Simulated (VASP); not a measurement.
# LiRh (P-6m2) in VASP: notebook

LiRh is run at these levels: PBEsol; tasks: single point.

Program: VASP 6.6.1. These are calculated values, not measurements. Logs are shortened: lines on timing, memory, paths and dates and some standing lists are left out, and cuts for length are marked.

## (1) The cell of the first run

The structure is hexagonal, space group P-6m2 (No. 187). The conventional cell has a = 2.731 Å, b = 2.731 Å, c = 4.222 Å, α = 90.00°, β = 90.00°, γ = 120.00°. Within 3.5 Å of Li (site symmetry -6m2) lie 6 Rh at 2.63 Å and 6 Li at 2.73 Å. Rh (site symmetry -6m2) has 6 Li at 2.63 Å and 6 Rh at 2.73 Å within 3.5 Å.

## (2) Single point, PBEsol (biaxial strain in the a-b plane: +4.0 %)

INCAR

```
  PREC = Accurate
  ENCUT = 880
  EDIFF = 1E-6
  ISMEAR = 0
  SIGMA = 0.1
  LREAL = F
  LASPH = T
  NELM = 120
  ALGO = Normal
  ISIF = 2
  LWAVE = F
  LCHARG = T
  GGA = PS
  LELF = T
  LVHAR = T
  NBANDS = 17
  GGA_COMPAT = F
```

KPOINTS

```
regular mesh
0
Gamma
  18 18 10
```

POSCAR

```
LiRh
1.0
    2.7306837480      0.0000000000      0.0000000000
   -1.3653418740      2.3648414955      0.0000000000
    0.0000000000      0.0000000000      4.2221721057
Li Rh
1 1
Direct
    0.0000000000      0.0000000000      0.5000000000
    0.6666666667      0.3333333333      0.0000000000
```

Potentials or basis: VASP PAW PBE potentials, release 64 (Li_sv, Rh_sv_GW).

On the command line:

```console
$ cat potpaw_PBE.64/Li_sv/POTCAR potpaw_PBE.64/Rh_sv_GW/POTCAR > POTCAR
$ mpirun -np 1 vasp_std > vasp.out
```

OUTCAR:

```text
PREC = Accurate
   ENCUT = 880
   EDIFF = 1E-6
   ISMEAR = 0
   LREAL = F
   LASPH = T
   NELM = 120
   ISIF = 2
   GGA = PS

 ion  position               nearest neighbor table
   1  0.000  0.000  0.500-   2 2.63   2 2.63   2 2.63   2 2.63   2 2.63   2 2.63
   2  0.667  0.333  0.000-   1 2.63   1 2.63   1 2.63   1 2.63   1 2.63   1 2.63

  LATTYP: Found a hexagonal cell.
 ALAT       =     2.7306837480
 C/A-ratio  =     1.5461959331

  Lattice vectors:

 A1 = (   2.7306837480,   0.0000000000,   0.0000000000)
 A2 = (  -1.3653418740,   2.3648414955,   0.0000000000)
 A3 = (   0.0000000000,   0.0000000000,   4.2221721057)

Analysis of symmetry for initial positions (statically):
=====================================================================
 Subroutine PRICEL returns:
 Original cell was already a primitive cell.

 Routine SETGRP: Setting up the symmetry group for a
 hexagonal supercell.

 Subroutine GETGRP returns: Found 12 space group operations
 (whereof 12 operations were pure point group operations)
 out of a pool of 24 trial point group operations.

The static configuration has the point symmetry D_3h.

Analysis of symmetry for dynamics (positions and initial velocities):
=====================================================================
 Subroutine PRICEL returns:
 Original cell was already a primitive cell.

 Routine SETGRP: Setting up the symmetry group for a
 hexagonal supercell.

 Subroutine GETGRP returns: Found 12 space group operations
 (whereof 12 operations were pure point group operations)
 out of a pool of 24 trial point group operations.

The dynamic configuration has the point symmetry D_3h.

 Subroutine INISYM returns: Found 12 space group operations
 (whereof 12 operations are pure point group operations),
 and found     1 'primitive' translations

----------------------------------------------------------------------------------------

                                     Primitive cell

  volume of cell :      27.2652

  direct lattice vectors                    reciprocal lattice vectors
     2.730683748  0.000000000  0.000000000     0.366208647  0.211430661  0.000000000
    -1.365341874  2.364841495  0.000000000     0.000000000  0.422861322  0.000000000
     0.000000000  0.000000000  4.222172106     0.000000000  0.000000000  0.236844917

[... 74 lines left out ...]
   PREC   = accura    normal or accurate (medium, high low for compatibility)
   ISTART =      0    job   : 0-new  1-cont  2-samecut
   ICHARG =      2    charge: 1-file 2-atom 10-const
   ISPIN  =      1    spin polarized calculation?
   LNONCOLLINEAR =      F non collinear calculations
   LSORBIT =      F    spin-orbit coupling
   LASPH  =      T    aspherical Exc in radial PAW
   ENCUT  =  880.0 eV  64.68 Ry    8.04 a.u.   6.60  6.60 10.21*2*pi/ulx,y,z
   NELM   =    120;   NELMIN=  2; NELMDL= -5     # of ELM steps
   EDIFF  = 0.1E-05   stopping-criterion for ELM
   LREAL  =      F    real-space projection
   EDIFFG = 0.1E-04   stopping-criterion for IOM
   NSW    =      0    number of steps for IOM
   IBRION =     -1    ionic relax: 0-MD 1-quasi-New 2-CG
   NFREE  =      0    steps in history (QN), initial steepest desc. (CG)
   ISIF   =      2    stress and relaxation
   ISYM   =      2    0-nonsym 1-usesym 2-fastsym
   POTIM  = 0.5000    time-step for ionic-motion
   TEBEG  =    0.0;   TEEND  =   0.0 temperature during run
   PSTRESS=    0.0 pullay stress
   NELECT =      20.0000    total number of electrons
   NUPDOWN=      -1.0000    fix difference up-down
   EMIN   =  10.00;   EMAX   =-10.00  energy-range for DOS
   EFERMI =   0.00;   METHOD = LEGACY
   ISMEAR =     0;   SIGMA  =   0.10  broadening in eV -4-tet -1-fermi 0-gaus
   EFERMI_NEDOS =   21; number of points for ismear=-14 and -15
   IALGO  =     38    algorithm
   IMIX   =      4    mixing-type and parameters
     AMIX     =   0.40;   BMIX     =  1.00
     AMIX_MAG =   1.60;   BMIX_MAG =  1.00
  volume/ion in A,a.u.               =      13.63        92.00
  Fermi-wavevector in a.u.,A,eV,Ry     =   1.476437  2.790062 29.658896  2.179867
  Thomas-Fermi vector in A             =   2.590964
   LORBIT       =      0    0 simple, 1 ext, 2 COOP (PROOUT), +10 PAW based schemes
   GGA     = PS    functional components
   LHFCALC =     F    Hartree Fock is set to
   AEXX    =    0.0000 exact exchange contribution
   IVDW    =     0    specifies the selected vdW correction
   LEPSILON=     F    determine dielectric tensor
   LRPA    =     F    only Hartree local field effects (RPA)
 non-spin polarized calculation
 Gauss-broadening in eV      SIGMA  =   0.10
  energy-cutoff  :      880.00
  volume of cell :       27.27
 maximum number of plane-waves:      1651
 NGX is ok and might be reduce to    28
   NGX = 13   NGY = 13   NGZ = 21

 number of electron      20.0000000 magnetization

 Free energy of the ion-electron system (eV)
  ---------------------------------------------------
  ext. energy  EPLUGINS =         0.00000000
  ---------------------------------------------------
  free energy    TOTEN  =        -9.43262076 eV

  energy without entropy =       -9.42519804  energy(sigma->0) =       -9.42890940

 E-fermi :   5.4333     XC(G=0): -11.2953

 val. band max:        5.4330992013   @ k =   0.2222  -0.0000   0.1000
 cond. band min:       5.4406302549   @ k =   0.1111   0.1111   0.1000
 fundamental gap:      0.0075310536
 Fermi energy:         5.4332685343

 k-point     1 :       0.0000    0.0000    0.0000
  band No.  band energies     occupation
      1     -72.2967      2.00000
      2     -40.0533      2.00000
      3     -40.0533      2.00000
      4     -39.9670      2.00000
      5     -38.7814      2.00000
      6      -0.1583      2.00000
[... 457 lines left out ...]
      4     -39.8990      2.00000
      5     -38.7307      2.00000
      6       1.4845      2.00000
[... 9 lines left out ...]
     16      18.6610      0.00000
     17      20.7158      0.00000

 [... further k-points ...]
[... 5 lines left out ...]
  --------------------------------------------------------------------------------------
  -------------------------------------------------------------------------------------
  Total       -2.2237670     -2.2237670      0.2983250     -0.0000000     -0.0000000     -0.0000000
  in kB     -130.6743899   -130.6743899     17.5303636     -0.0000000     -0.0000000     -0.0000000
  external PRESSURE =     -81.2728054 kB  Pullay stress =       0.0000000 kB

 VOLUME and BASIS-vectors are now :
 -----------------------------------------------------------------------------
  energy-cutoff  :      880.00
  volume of cell :       27.27
      direct lattice vectors                 reciprocal lattice vectors
     2.730683748  0.000000000  0.000000000     0.366208647  0.211430661  0.000000000
    -1.365341874  2.364841495  0.000000000     0.000000000  0.422861322  0.000000000
     0.000000000  0.000000000  4.222172106     0.000000000  0.000000000  0.236844917

 POSITION                                       TOTAL-FORCE (eV/Angst)
 -----------------------------------------------------------------------------------
      0.00000      0.00000      2.11109        -0.000000      0.000000      0.000000
      1.36534      0.78828      0.00000         0.000000      0.000000      0.000000
 -----------------------------------------------------------------------------------
    total drift:                               -0.000001      0.000000      0.000000

  FREE ENERGIE OF THE ION-ELECTRON SYSTEM (eV)
  ---------------------------------------------------
  free  energy   TOTEN  =        -9.4326207593 eV

  energy  without entropy=       -9.4251980427  energy(sigma->0) =       -9.42890940
```

OSZICAR:

```text
N       E                     dE             d eps       ncg     rms          rms(c)
DAV:   1     0.342307358407E+03    0.34231E+03   -0.15695E+04  7580   0.196E+03
DAV:   2     0.206229640469E+02   -0.32168E+03   -0.30688E+03  7649   0.692E+02
DAV:   3    -0.900435052250E+01   -0.29627E+02   -0.28606E+02 11194   0.175E+02
DAV:   4    -0.124690245378E+02   -0.34647E+01   -0.34276E+01 12763   0.553E+01
DAV:   5    -0.125534057554E+02   -0.84381E-01   -0.84231E-01 10707   0.761E+00    0.496E+01
DAV:   6    -0.103585388350E+02    0.21949E+01   -0.24808E+01 12632   0.650E+01    0.825E+00
DAV:   7    -0.947650423391E+01    0.88203E+00   -0.60455E+00 12682   0.353E+01    0.122E+01
DAV:   8    -0.944410934686E+01    0.32395E-01   -0.85243E-02 10762   0.296E+00    0.257E+00
DAV:   9    -0.943272115359E+01    0.11388E-01   -0.54435E-02 11943   0.334E+00    0.123E-01
DAV:  10    -0.943261648060E+01    0.10467E-03   -0.99073E-04 10480   0.308E-01    0.600E-02
DAV:  11    -0.943261858672E+01   -0.21061E-05   -0.92809E-05 13357   0.952E-02    0.213E-02
DAV:  12    -0.943262041257E+01   -0.18259E-05   -0.67968E-06 10092   0.271E-02    0.979E-03
DAV:  13    -0.943262075929E+01   -0.34672E-06   -0.37620E-07  6726   0.100E-02
   1 F= -.94326208E+01 E0= -.94289094E+01  d E =-.742272E-02
```

It took 3 min on 1 thread of Intel Xeon Platinum 8259CL at 2.50GHz (Skylake/Cascade Lake), shared host; peak memory 0.41 GiB.

What came out:

| Property | Result |
| --- | --- |
| Free energy | -9.4326 eV |
| Pressure | -8.1 GPa |
| Band gap on the k mesh | zero (bands 10 and 11 overlap by 1.60 eV) |

Caveat: the cell differs from its parent crystal (biaxial strain in the a-b plane: +4.0 %); the stress differs along the axes, from -13 to 2 GPa; the PAW data sets were made with another functional, which shifts forces and pressure a little.

## (3) Single point, PBEsol (biaxial strain in the a-b plane: -4.0 %)

INCAR

```
PREC     = Accurate       # precision mode
ENCUT    = 880            # plane-wave cutoff, eV
EDIFF    = 1E-6           # SCF threshold, eV
ISMEAR   = 0              # smearing method
SIGMA    = 0.1            # smearing width, eV
LREAL    = F              # projectors in reciprocal space
LASPH    = T              # aspherical terms in the spheres
NELM     = 120            # most SCF steps
ALGO     = Normal         # electronic algorithm
ISIF     = 2              # what is computed and relaxed
LWAVE    = F              # write WAVECAR
LCHARG   = F              # write CHGCAR
GGA      = PS             # functional
NBANDS   = 17             # bands
GGA_COMPAT= F
```

KPOINTS

```
Automatic mesh
0
Gamma
  18 18 10
```

POSCAR

```
LiRh
1.0
    2.5206311520      0.0000000000      0.0000000000
   -1.2603155760      2.1829306112      0.0000000000
    0.0000000000      0.0000000000      4.4298199141
Li Rh
1 1
Direct
    0.0000000000      0.0000000000      0.5000000000
    0.6666666667      0.3333333333      0.0000000000
```

Potentials or basis: VASP PAW PBE potentials, release 64 (Li_sv, Rh_sv_GW).

On the command line:

```console
$ cat potpaw_PBE.64/Li_sv/POTCAR potpaw_PBE.64/Rh_sv_GW/POTCAR > POTCAR
$ mpirun -np 1 vasp_std > vasp.out
```

Wall time 3 min (1 thread of Intel Xeon Platinum 8259CL at 2.50GHz (Skylake/Cascade Lake), shared host); peak memory 0.38 GiB.

It converged, with:

| Quantity | Value |
| --- | --- |
| Free energy | -9.3943 eV |
| Pressure | 13.6 GPa |
| Band gap on the k mesh | zero (bands 10 and 11 overlap by 1.95 eV) |

Stress tensor (GPa, compression positive):
```
21.95  0.00  0.00
 0.00 21.95  0.00
 0.00  0.00 -2.97
```

Levels at points of the mesh, in eV from the Fermi level:
```
           k point  band 6  band 7  band 8  band 9  band 10  band 11  band 12  band 13  band 14  band 15
(0.00, 0.00, 0.00)   -6.67   -4.40   -2.60   -2.60    -0.22     0.37     0.37     6.91    17.70    19.29
(0.50, 0.00, 0.00)   -5.93   -4.43   -2.23   -0.52     1.63     1.98     5.04     7.78    10.46    12.38
(0.00, 0.00, 0.50)   -6.50   -3.37   -2.60   -2.60    -2.58     0.35     0.35    11.04    14.00    17.69
(0.50, 0.00, 0.50)   -5.91   -4.54   -1.01   -0.58     1.47     1.98     2.54     8.70     9.29    14.44
```

Caveat: the cell differs from its parent crystal (biaxial strain in the a-b plane: -4.0 %); the stress differs along the axes, from -3 to 22 GPa; the PAW data sets were made with another functional, which shifts forces and pressure a little.

## (4) Single point, PBEsol (11.36 Å³/atom)

This run uses another cell than the first one, of 11.36 Å³/atom.

INCAR

```
PREC = Accurate
ENCUT = 880
EDIFF = 1E-6
ISMEAR = 0
SIGMA = 0.1
LREAL = False
LASPH = True
NELM = 120
ALGO = Normal
ISIF = 2
LWAVE = False
LCHARG = False
GGA = PS
NBANDS = 17
GGA_COMPAT = False
```

KPOINTS

```
regular mesh
0
Gamma
  18 18 10
```

POSCAR

```
LiRh
1.0
    2.5532524700      0.0000000000      0.0000000000
   -1.2766262350      2.2111815013      0.0000000000
    0.0000000000      0.0000000000      4.0258499846
Li Rh
1 1
Direct
    0.0000000000      0.0000000000      0.5000000000
    0.6666666667      0.3333333333      0.0000000000
```

On the command line:

```console
$ cat potpaw_PBE.64/Li_sv/POTCAR potpaw_PBE.64/Rh_sv_GW/POTCAR > POTCAR
$ mpirun -np 1 vasp_std > vasp.out
```

Run time: 4.9 min. Hardware: 1 thread of AMD EPYC 7R43 (Zen 3), shared host; peak memory 0.35 GiB.

Results (log left out):

| Quantity | Value |
| --- | --- |
| Free energy | -9.3616 eV |
| Pressure | 18.9 GPa |
| Band gap on the k mesh | zero (bands 10 and 11 overlap by 2.19 eV) |

Stress tensor (GPa, compression positive):
```
18.82  0.00  0.00
 0.00 18.82  0.00
 0.00  0.00 18.96
```

Levels at points of the mesh, in eV from the Fermi level:
| k point | band 6 | band 7 | band 8 | band 9 | band 10 | band 11 | band 12 | band 13 | band 14 | band 15 |
| --- | --- | --- | --- | --- | --- | --- | --- | --- | --- | --- |
| (0.00, 0.00, 0.00) | -6.50 | -4.11 | -2.44 | -2.44 | 0.38 | 0.38 | 1.07 | 9.47 | 17.61 | 19.52 |
| (0.50, 0.00, 0.00) | -5.67 | -4.21 | -2.43 | -0.48 | 1.66 | 1.91 | 5.76 | 8.95 | 11.49 | 13.11 |
| (0.00, 0.00, 0.50) | -6.31 | -2.61 | -2.43 | -2.43 | -1.94 | 0.32 | 0.32 | 13.61 | 16.85 | 18.39 |
| (0.50, 0.00, 0.50) | -5.64 | -4.42 | -0.71 | -0.62 | 1.87 | 1.92 | 2.60 | 9.67 | 9.83 | 15.79 |

Caveat: the cell stands under pressure; the PAW data sets were made with another functional, which shifts forces and pressure a little.

(Part 1 of 2 ends here.)
